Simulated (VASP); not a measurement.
# Settings for ZnSe: excitons with model screening

ZnSe, F-43m (no. 216), 2 atoms in the cell. PBE, BSE with a model dielectric function; PAW potentials Se_GW, Zn_GW (PBE set). VASP 6.6.1.

Wanted: first bright excitation within 0.05 eV; spectrum broadened by 0.3 eV (imaginary part of ε) within 12 %.

k mesh of the G0W0 step: 4 × 4 × 4; Optimised for: exciton energies.

POSCAR:
```
ZnSe
1.0
    0.0000000000      2.8338000000      2.8338000000
    2.8338000000      0.0000000000      2.8338000000
    2.8338000000      2.8338000000      0.0000000000
Se Zn
1 1
Direct
    0.7500000000      0.7500000000      0.7500000000
    0.0000000000      0.0000000000      0.0000000000
```

The series start from Conduction bands in the pairs: 4; Valence bands in the pairs: 3; Largest pair energy, which also ends the spectrum (eV): 25; Cutoff of the response function (eV): 120; Grid for exchange-like terms: Normal; k mesh: 6 × 6 × 6. Each series keeps the choices made before it, and each single choice may use up half of a tolerance. Times cover all steps of a run.

## Conduction bands in the pairs

| Conduction bands in the pairs | First bright excitation (eV) | Spectrum broadened by 0.3 eV (imaginary part of ε), largest deviation against the largest value | Time (s) |
|---|---|---|---|
| 1 | 2.109 | 41 % | 159 |
| 2 | 2.109 | 15 % | 168 |
| 4 | 2.109 | 4.2 % | 207 |
| 8 (reference) | 2.109 | 0 % | 314 |

Chosen: 4, the loosest value from which every tighter one stays within half of the tolerance.

## Valence bands in the pairs

| Valence bands in the pairs | First bright excitation (eV) | Spectrum broadened by 0.3 eV (imaginary part of ε), largest deviation against the largest value | Time (s) |
|---|---|---|---|
| 1 | 2.110 | 37 % | 180 |
| 2 | 2.109 | 10 % | 181 |
| 3 | 2.109 | 2.1 % | 207 |
| 4 | 2.109 | 1.7 % | 221 |
| 6 (reference) | 2.109 | 0 % | 296 |

Chosen: 3.

## Largest pair energy, which also ends the spectrum (eV)

| Largest pair energy, which also ends the spectrum (eV) | First bright excitation (eV) | Spectrum broadened by 0.3 eV (imaginary part of ε), largest deviation against the largest value | Time (s) |
|---|---|---|---|
| 9 | 2.109 | 31 % | 199 |
| 13 | 2.109 | 0.28 % | 192 |
| 18 | 2.109 | 0.0083 % | 194 |
| 25 (reference) | 2.109 | 0 % | 207 |

Chosen: 13.

## Cutoff of the response function (eV)

| Cutoff of the response function (eV) | First bright excitation (eV) | Spectrum broadened by 0.3 eV (imaginary part of ε), largest deviation against the largest value |
|---|---|---|
| 40 | 2.106 | 6.5 % |
| 80 | 2.109 | 1.1 % |
| 120 | 2.109 | 0.033 % |
| 180 (reference) | 2.109 | 0 % |

Chosen: 80.

## Grid for exchange-like terms

| Grid for exchange-like terms | First bright excitation (eV) | Spectrum broadened by 0.3 eV (imaginary part of ε), largest deviation against the largest value | Time (s) |
|---|---|---|---|
| Normal | 2.109 | 0 % | 209 |
| Fast | 2.109 | 0.0084 % | 174 |

Chosen: Normal; no other choice that stays within half of the tolerance saves 30 % of the time.

## k mesh

| k mesh | First bright excitation (eV) | Spectrum broadened by 0.3 eV (imaginary part of ε), largest deviation against the largest value | Time (s) |
|---|---|---|---|
| 4 × 4 × 4 | 1.957 | 100 % | 144 |
| 6 × 6 × 6 | 2.109 | 29 % | 209 |
| 8 × 8 × 8 (reference) | 2.180 | 0 % | 473 |

Chosen: 8 × 8 × 8; the next looser run is off by more than half of the tolerance, so convergence isn't shown beyond this value.

A joint check of all choices isn't shown.

## The input

INCAR.step1:
```
SYSTEM = ZnSe
  PREC = Accurate
  ENCUT = 330
  ISMEAR = 0
  SIGMA = 0.02
  EDIFF = 1E-8
  LASPH = .TRUE.
  KPAR = 4
  LWAVE = .FALSE.
  LCHARG = .FALSE.
  LEPSILON = .TRUE.
  LRPA = .TRUE.
```

INCAR.step2, as INCAR.step1 but for:
```
- LWAVE = .FALSE.
- LEPSILON = .TRUE.
- LRPA = .TRUE.
+ LWAVE = .TRUE.
```

INCAR.step3, as INCAR.step2 but for:
```
- EDIFF = 1E-8
+ EDIFF = 1E-7
+ ALGO = Exact
+ NELM = 1
+ LOPTICS = .TRUE.
+ ISTART = 1
+ NBANDS = 69
+ NEDOS = 2000
```

INCAR.step4:
```
SYSTEM = ZnSe
  PREC = Accurate
  ENCUT = 330
  ISMEAR = 0
  SIGMA = 0.02
  LASPH = .TRUE.
  KPAR = 4
  LWAVE = .TRUE.
  LCHARG = .FALSE.
  ALGO = EVGW0
  NELMGW = 1
  ISTART = 1
  NBANDS = 69
  ENCUTGW = 120
  NOMEGA = 96
  OMEGAMAX = 20
  NBANDSGW = 25
  PRECFOCK = Fast
```

INCAR.step5:
```
SYSTEM = ZnSe
  PREC = Accurate
  ENCUT = 330
  ISMEAR = 0
  SIGMA = 0.02
  EDIFF = 1E-7
  LASPH = .TRUE.
  KPAR = 4
  LWAVE = .TRUE.
  LCHARG = .FALSE.
  LOPTICS = .TRUE.
  NBANDS = 21
  NEDOS = 2000
```

INCAR.step6:
```
SYSTEM = ZnSe
  PREC = Accurate
  ENCUT = 330
  ISMEAR = 0
  SIGMA = 0.02
  EDIFF = 1E-7
  LASPH = .TRUE.
  KPAR = 4
  LWAVE = .FALSE.
  LCHARG = .FALSE.
  ALGO = TDHF
  NBANDS = 21
  NBANDSO = 3
  NBANDSV = 4
  IBSE = 2
  NBSEEIG = 4
  LHARTREE = .TRUE.
  LADDER = .TRUE.
  LFXC = .FALSE.
  LHFCALC = .TRUE.
  LMODELHF = .TRUE.
  AEXX = 0.1429
  HFSCREEN = 1.2
  SCISSOR = 1.111
  ENCUTGW = 80
  PRECFOCK = Normal
  ANTIRES = 0
  OMEGAMAX = 13
  CSHIFT = 0.15
  NOMEGA = 1000
  ISTART = 1
```

KPOINTS.step1:
```
k-points
0
Gamma
  10 10 10
```

KPOINTS.step2:
```
k-points
0
Gamma
  4 4 4
```

KPOINTS.step5:
```
Automatic mesh
0
Gamma
  8 8 8
  0 0 0
```

Commands (each step's output is kept before the next begins):
```
cat potpaw_PBE.64/Se_GW/POTCAR potpaw_PBE.64/Zn_GW/POTCAR > POTCAR
cp INCAR.step1 INCAR
cp KPOINTS.step1 KPOINTS
mpirun -np 4 vasp_std > vasp.out
rm WAVECAR CHG
cp INCAR.step2 INCAR
cp KPOINTS.step2 KPOINTS
mpirun -np 4 vasp_std > vasp.out
cp INCAR.step3 INCAR
mpirun -np 4 vasp_std > vasp.out
cp INCAR.step4 INCAR
mpirun -np 4 vasp_std > vasp.out
rm W*.tmp WAVECAR CHG WAVEDER
cp INCAR.step5 INCAR
cp KPOINTS.step5 KPOINTS
mpirun -np 4 vasp_std > vasp.out
cp INCAR.step6 INCAR
mpirun -np 4 vasp_std > vasp.out
```

Limits: The 8×8×8 mesh is coarse for a spectrum: peaks stand apart that a denser mesh merges, and ε at zero frequency can be far too high; the scissor comes from a small G0W0 step, so absolute energies aren't converged; the pairs hold 3 valence and 4 conduction bands, and what lies beyond is missing from ε; spectra are compared up to 12 eV.

The chosen input took VASP 6.6.1 473 s on 4 cores (Intel Xeon Platinum 8259CL @ 2.50GHz (Skylake/Cascade Lake)), a shared host.

## An input that fails: no ladder

It runs to its end, but against the unchanged starting input it is off by 0.284 eV in the first bright excitation, 49 % in the spectrum broadened by 0.3 eV (imaginary part of ε).

Changes against the starting input:
```
(step 6)
- LADDER = True
+ LADDER = False
```
